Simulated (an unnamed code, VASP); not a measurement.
# Cross-check of HfN between VASP and the unnamed code

Aim: how closely do two programs agree when they are given the same cell, functional and k mesh? The cell is taken from a series of runs on this material, whose earlier steps may have relaxed, scaled, displaced or heated it; both programs get it as it stands.

Calculated with the unnamed code; plane waves, with VASP 6.6.1 beside it; PBEsol.

## Step 1: Starting point

It takes space group I4/mmm (No. 139, tetragonal). The conventional cell has a = 3.119 Å, b = 3.119 Å, c = 4.532 Å, α = 90.00°, β = 90.00°, γ = 90.00°. Nearest to N lie 6 Hf at 2.21 to 2.27 Å. Hf has 6 N at 2.21 to 2.27 Å nearest. Farther neighbours and most contacts between anions are not listed.

## Step 2: VASP: zone-centre phonons, PBEsol

Second derivatives magnify differences that forces hide, and they need a tight electronic threshold.

Lines of VASP's logs that name or quote its potential files are left out.

Input file INCAR:

```
SYSTEM = HfN
PREC = Accurate
ENCUT = 600
EDIFF = 1E-08
NELM = 120
ISMEAR = 1
SIGMA = 0.2
LREAL = .FALSE.
ALGO = Normal
GGA = PS
NBANDS = 13
LASPH = .TRUE.
LORBIT = 11
LWAVE = .FALSE.
LCHARG = .FALSE.
ISIF = 2
IBRION = 8
GGA_COMPAT = .FALSE.
KPAR = 2
```

Input file POSCAR:

```
HfN
1.0
    0.0000000000      2.2057982051      2.2659153537
    2.2057982051      0.0000000000      2.2659153537
    2.2057982051      2.2057982051      0.0000000000
N Hf
1 1
Direct
    0.5000000000      0.5000000000      0.5000000000
    0.0000000000      0.0000000000      0.0000000000
```

Input file KPOINTS:

```
Automatic mesh
0
Gamma
16 16 16
0 0 0
```

Potentials, in the order of the species: N and Hf_pv (PBE family, release 64).

The run is started by

```
$ mpirun -np 2 vasp_std
```

Numbers of over 12 decimals in the logs are rounded to 6 here.

The log of the run:

```text
[banner, memory and clock lines left out]
running    2 mpi-ranks, on    1 nodes
 distrk:  each k-point on    1 cores,    2 groups
 distr:  one band on    1 cores,    1 groups

 POSCAR found type information on POSCAR N Hf
 POSCAR found :  2 types and       2 ions
|                                                                             |
|               ----> ADVICE to this user running VASP <----                  |
|                                                                             |
|     You enforced a specific xc type in the INCAR file but a different       |
|     [... a line on the potential file left out ...]
|     I HOPE YOU KNOW WHAT YOU ARE DOING!                                     |
|                                                                             |

 LDA part: xc-table for (Slater+PW92), standard interpolation
 POSCAR, INCAR and KPOINTS ok, starting setup
 FFT: planning ... GRIDC
 FFT: planning ... GRID_SOFT
 FFT: planning ... GRID
 WAVECAR not read
 entering main loop
       N       E                     dE             d eps       ncg     rms          rms(c)
DAV:   1     0.429292256629E+02    0.42929E+02   -0.86507E+03  9074   0.122E+03
DAV:   2    -0.233240268948E+02   -0.66253E+02   -0.61786E+02 11855   0.270E+02
DAV:   3    -0.256842644000E+02   -0.23602E+01   -0.23446E+01 11194   0.432E+01
DAV:   4    -0.256952419817E+02   -0.10978E-01   -0.10976E-01 10012   0.327E+00
DAV:   5    -0.256953221842E+02   -0.80203E-04   -0.80202E-04 11061   0.246E-01    0.551E+01
DAV:   6    -0.230502669678E+02    0.26451E+01   -0.81378E+00 10836   0.236E+01    0.447E+01
DAV:   7    -0.229872184114E+02    0.63049E-01   -0.51141E-01  9979   0.637E+00    0.265E+01
DAV:   8    -0.229674763586E+02    0.19742E-01   -0.87300E-02 11024   0.270E+00    0.551E+00
DAV:   9    -0.229620835002E+02    0.53929E-02   -0.21724E-02 10754   0.117E+00    0.207E+00
DAV:  10    -0.229617230661E+02    0.36043E-03   -0.21602E-03 11033   0.433E-01    0.390E-01
DAV:  11    -0.229616790898E+02    0.43976E-04   -0.14838E-04 10522   0.127E-01    0.496E-02
DAV:  12    -0.229616785752E+02    0.51466E-06   -0.99518E-06 11276   0.280E-02    0.115E-02
DAV:  13    -0.229616782646E+02    0.31058E-06   -0.25668E-07 10976   0.509E-03    0.943E-03
DAV:  14    -0.229616782246E+02    0.39985E-07   -0.18217E-08 10492   0.129E-03    0.574E-03
DAV:  15    -0.229616782393E+02   -0.14691E-07   -0.84860E-09  5125   0.932E-04    0.752E-04
DAV:  16    -0.229616782433E+02   -0.39604E-08   -0.15324E-09  4657   0.471E-04
   1 F= -.22961678E+02 E0= -.22961629E+02  d E =-.146473E-03
 Linear response reoptimize wavefunctions to high precision
DAV:   1    -0.229616782427E+02    0.52114E-09   -0.12990E-10  5497   0.117E-04
DAV:   2    -0.229616782427E+02   -0.47748E-11   -0.17139E-11  4617   0.501E-05
 Linear response DOF=           4
 Linear response progress:
  Degree of freedom:   1/  4
       N       E                     dE             d eps       ncg     rms          rms(c)
RMM:   1    -0.234370458345E+00   -0.23437E+00    0.15762E-01 35777   0.302E+00
RMM:   2    -0.230927440007E+00    0.34430E-02   -0.38806E-03 25447   0.478E-01    0.710E-01
RMM:   3    -0.231855338156E+00   -0.92790E-03   -0.55648E-04 23044   0.152E-01    0.395E-01
RMM:   4    -0.233383588696E+00   -0.15283E-02   -0.42863E-04 22938   0.135E-01    0.508E-02
RMM:   5    -0.233334043675E+00    0.49545E-04   -0.14390E-05 27275   0.301E-02    0.202E-02
RMM:   6    -0.233293068828E+00    0.40975E-04   -0.83552E-07 27225   0.606E-03    0.129E-02
RMM:   7    -0.233284015348E+00    0.90535E-05   -0.84791E-08 27425   0.204E-03    0.585E-03
RMM:   8    -0.233282333398E+00    0.16820E-05   -0.48238E-09 29279   0.413E-04    0.175E-03
RMM:   9    -0.233283851635E+00   -0.15182E-05   -0.22780E-09 28458   0.170E-04    0.443E-05
RMM:  10    -0.233283782971E+00    0.68664E-07   -0.21129E-09 30345   0.262E-05    0.946E-05
RMM:  11    -0.233283706419E+00    0.76552E-07   -0.68345E-09 29040   0.734E-06    0.476E-06
RMM:  12    -0.233283709244E+00   -0.28257E-08   -0.80225E-09 25141   0.200E-06    0.282E-06
 first order change of Fermi-energy   0.11789E-03
 force on displaced ion       1 direction 1 : -15.254   0.000   0.000
 Linear response progress:
  Degree of freedom:   2/  4
       N       E                     dE             d eps       ncg     rms          rms(c)
RMM:   1    -0.231228752566E+00   -0.23123E+00    0.16202E-01 19971   0.295E+00
RMM:   2    -0.229224498038E+00    0.20043E-02   -0.33493E-03 14310   0.452E-01    0.539E-01
RMM:   3    -0.230112549261E+00   -0.88805E-03   -0.51378E-04 12872   0.145E-01    0.299E-01
RMM:   4    -0.231529748996E+00   -0.14172E-02   -0.40337E-04 12726   0.130E-01    0.453E-02
RMM:   5    -0.231484369495E+00    0.45380E-04   -0.13320E-05 15298   0.286E-02    0.166E-02
RMM:   6    -0.231451679016E+00    0.32690E-04   -0.60824E-07 15199   0.506E-03    0.108E-02
RMM:   7    -0.231443481330E+00    0.81977E-05   -0.64985E-08 15369   0.169E-03    0.520E-03
RMM:   8    -0.231443290452E+00    0.19088E-06   -0.42308E-09 16256   0.448E-04    0.772E-04
RMM:   9    -0.231444453537E+00   -0.11631E-05   -0.20800E-09 15891   0.127E-04    0.142E-04
RMM:  10    -0.231444379411E+00    0.74126E-07    0.23773E-09 17238   0.230E-05    0.622E-05
RMM:  11    -0.231444330101E+00    0.49310E-07   -0.51209E-09 16069   0.517E-06    0.720E-06
RMM:  12    -0.231444334276E+00   -0.41757E-08   -0.66495E-09 13486   0.197E-06    0.634E-06
 first order change of Fermi-energy   0.20558E-03
 force on displaced ion       1 direction 3 :   0.000   0.000 -10.976
 Linear response progress:
  Degree of freedom:   3/  4
       N       E                     dE             d eps       ncg     rms          rms(c)
RMM:   1    -0.207565452212E+00   -0.20757E+00    0.35565E+00 18651   0.116E+01
RMM:   2    -0.203564845763E+00    0.40006E-02   -0.26663E-02 24672   0.123E+00    0.695E-01
RMM:   3    -0.202939434700E+00    0.62541E-03   -0.67423E-04 29891   0.142E-01    0.381E-01
RMM:   4    -0.202348290383E+00    0.59114E-03   -0.89087E-05 32421   0.668E-02    0.149E-01
RMM:   5    -0.202085897068E+00    0.26239E-03   -0.13627E-05 34289   0.261E-02    0.164E-02
RMM:   6    -0.202101118404E+00   -0.15221E-04   -0.21736E-06 32130   0.114E-02    0.120E-02
RMM:   7    -0.202100501753E+00    0.61665E-06    0.19750E-06 35168   0.235E-03    0.898E-03
RMM:   8    -0.202099492729E+00    0.10090E-05   -0.37067E-06 35352   0.719E-04    0.205E-03
RMM:   9    -0.202099130441E+00    0.36229E-06   -0.37281E-06 36147   0.282E-04    0.343E-04
RMM:  10    -0.202099211464E+00   -0.81022E-07   -0.24440E-06 36507   0.925E-05    0.371E-05
RMM:  11    -0.202099235089E+00   -0.23625E-07   -0.11866E-06 35948   0.379E-05    0.240E-05
RMM:  12    -0.202099243064E+00   -0.79747E-08   -0.59568E-07 32769   0.185E-05    0.242E-05
RMM:  13    -0.202099247209E+00   -0.41452E-08   -0.30859E-07 27352   0.958E-06    0.166E-05
RMM:  14    -0.202099251206E+00   -0.39968E-08   -0.15811E-07 25204   0.574E-06    0.590E-06
RMM:  15    -0.202099252551E+00   -0.13458E-08   -0.85926E-08 22647   0.351E-06    0.276E-07
 first order change of Fermi-energy  -0.85259E-04
 force on displaced ion       2 direction 1 : -15.253   0.000   0.000
 Linear response progress:
  Degree of freedom:   4/  4
       N       E                     dE             d eps       ncg     rms          rms(c)
RMM:   1    -0.209167362503E+00   -0.20917E+00    0.34025E+00 10690   0.113E+01
RMM:   2    -0.206079085074E+00    0.30883E-02   -0.25572E-02 13918   0.120E+00    0.543E-01
RMM:   3    -0.205599049560E+00    0.48004E-03   -0.60913E-04 16688   0.131E-01    0.287E-01
RMM:   4    -0.205136921178E+00    0.46213E-03   -0.56476E-05 18074   0.520E-02    0.129E-01
RMM:   5    -0.204864720200E+00    0.27220E-03   -0.10682E-05 18751   0.245E-02    0.125E-02
RMM:   6    -0.204873563193E+00   -0.88430E-05   -0.18861E-06 18200   0.850E-03    0.848E-03
RMM:   7    -0.204873004806E+00    0.55839E-06    0.27768E-06 19455   0.185E-03    0.645E-03
RMM:   8    -0.204871072474E+00    0.19323E-05    0.37492E-07 19478   0.621E-04    0.710E-04
RMM:   9    -0.204870623063E+00    0.44941E-06    0.64026E-08 20051   0.221E-04    0.137E-04
RMM:  10    -0.204870602099E+00    0.20964E-07   -0.19143E-07 20409   0.773E-05    0.413E-05
RMM:  11    -0.204870608069E+00   -0.59700E-08   -0.39181E-08 20140   0.330E-05    0.132E-05
 first order change of Fermi-energy  -0.10407E-03
 force on displaced ion       2 direction 3 :   0.000   0.000 -10.974
 Linear response finished
```

OUTCAR, selected parts (step 2):

```text
ion  position               nearest neighbor table
   1  0.500  0.500  0.500-   2 2.21   2 2.21   2 2.21   2 2.21   2 2.27   2 2.27
   2  0.000  0.000  0.000-   1 2.21   1 2.21   1 2.21   1 2.21   1 2.27   1 2.27

  LATTYP: Found a body centered tetragonal cell.
 ALAT       =     3.1194697375
 C/A-ratio  =     1.4527567467

 Subroutine GETGRP returns: Found 16 space group operations
 (whereof 16 operations were pure point group operations)

The static configuration has the point symmetry D_4h.

 Found    349 irreducible k-points:

   k-points           NKPTS =    349   k-points in BZ     NKDIM =    349   number of bands    NBANDS=     13

   dimension x,y,z NGX =    28 NGY =   28 NGZ =   28
   dimension x,y,z NGXF=    56 NGYF=   56 NGZF=   56

   ENCUT  =  600.0 eV  44.10 Ry    6.64 a.u.   6.32  6.32  6.23*2*pi/ulx,y,z

   NELECT =      15.0000    total number of electrons

 k-points in reciprocal lattice and weights: Automatic mesh
   0.00000000  0.00000000  0.00000000       0.000
   0.06250000 -0.00000000  0.00000000       0.002
   0.12500000 -0.00000000  0.00000000       0.002
   0.18750000 -0.00000000  0.00000000       0.002
   0.25000000 -0.00000000  0.00000000       0.002
   0.31250000 -0.00000000  0.00000000       0.002
   0.37500000 -0.00000000  0.00000000       0.002
   0.43750000 -0.00000000  0.00000000       0.002
   0.50000000 -0.00000000  0.00000000       0.001
[...]
-0.31250000  0.18750000  0.50000000       0.001
  -0.25000000  0.25000000  0.50000000       0.000

 average (electrostatic) potential at core
       1 -61.2874       2 -33.8573

  Total        1.9063518      1.9063518     -0.3192228      0.0000000      0.0000000      0.0000000
  in kB      138.5186932    138.5186932    -23.1952574      0.0000000      0.0000000      0.0000000
  external PRESSURE =      84.6140430 kB  Pullay stress =       0.0000000 kB

  energy-cutoff  :      600.00
  volume of cell :       22.05
      direct lattice vectors                 reciprocal lattice vectors
     0.000000000  2.205798205  2.265915354    -0.226675314  0.226675314  0.220661376
     2.205798205  0.000000000  2.265915354     0.226675314 -0.226675314  0.220661376
     2.205798205  2.205798205  0.000000000     0.226675314  0.226675314 -0.220661376

 POSITION                                       TOTAL-FORCE (eV/Angst)
 -----------------------------------------------------------------------------------
      2.20580      2.20580      2.26592         0.000000     -0.000000     -0.000000
      0.00000      0.00000      0.00000        -0.000000      0.000000      0.000000
 -----------------------------------------------------------------------------------
    total drift:                                0.000000      0.000000      0.000000

 Eigenvectors and eigenvalues of the dynamical matrix
 ----------------------------------------------------

   1 f  =   16.945615 THz   106.472442 2PiTHz  565.244889 cm-1    70.081403 meV
             X         Y         Z           dx          dy          dz
      2.205798  2.205798  2.265915    -0.195311    0.942931    0.000000
      0.000000  0.000000  0.000000     0.054701   -0.264087    0.000000

   2 f  =   16.945615 THz   106.472442 2PiTHz  565.244889 cm-1    70.081403 meV
             X         Y         Z           dx          dy          dz
      2.205798  2.205798  2.265915     0.942931    0.195311    0.000000
      0.000000  0.000000  0.000000    -0.264087   -0.054701    0.000000

   3 f  =   14.374640 THz    90.318529 2PiTHz  479.486389 cm-1    59.448709 meV
             X         Y         Z           dx          dy          dz
      2.205798  2.205798  2.265915     0.000000    0.000000    0.962953
      0.000000  0.000000  0.000000     0.000000    0.000000   -0.269671

   4 f/i=    0.000060 THz     0.000378 2PiTHz    0.002004 cm-1     0.000249 meV
             X         Y         Z           dx          dy          dz
      2.205798  2.205798  2.265915     0.211216    0.167695    0.000000
      0.000000  0.000000  0.000000     0.754155    0.598762    0.000000

   5 f/i=    0.000060 THz     0.000378 2PiTHz    0.002004 cm-1     0.000249 meV
             X         Y         Z           dx          dy          dz
      2.205798  2.205798  2.265915    -0.167695    0.211216    0.000000
      0.000000  0.000000  0.000000    -0.598762    0.754155    0.000000

   6 f/i=    0.000378 THz     0.002372 2PiTHz    0.012593 cm-1     0.001561 meV
             X         Y         Z           dx          dy          dz
      2.205798  2.205798  2.265915     0.000000    0.000000   -0.269671
      0.000000  0.000000  0.000000     0.000000    0.000000   -0.962953

 ELASTIC MODULI CONTR FROM IONIC RELAXATION (kBar)
 Direction    XX          YY          ZZ          XY          YZ          ZX
 --------------------------------------------------------------------------------
 XX           0.0000      0.0000      0.0000      0.0000      0.0000      0.0000
 YY           0.0000      0.0000      0.0000      0.0000      0.0000      0.0000
 ZZ           0.0000      0.0000      0.0000      0.0000      0.0000      0.0000
 XY           0.0000      0.0000      0.0000      0.0000      0.0000      0.0000
 YZ           0.0000      0.0000      0.0000      0.0000      0.0000      0.0000
 ZX           0.0000      0.0000      0.0000      0.0000      0.0000      0.0000
 --------------------------------------------------------------------------------
```

(Part 1 of 2 ends here.)

[Lines on the potential files, build, host, timing and source positions are cut from VASP's logs without a mark.]

[Logs are printed without paths, hosts, clocks, repeated set-up lines and the standing remarks that a program may print on its own settings, such as how far it seeks lower states.]

[Hosts, paths, dates, database ids (printed as entryN), source tags and the programs' standing remarks are cut or masked in the printed files.]

[VASP runs that did not converge can be left out without a line of their own.]
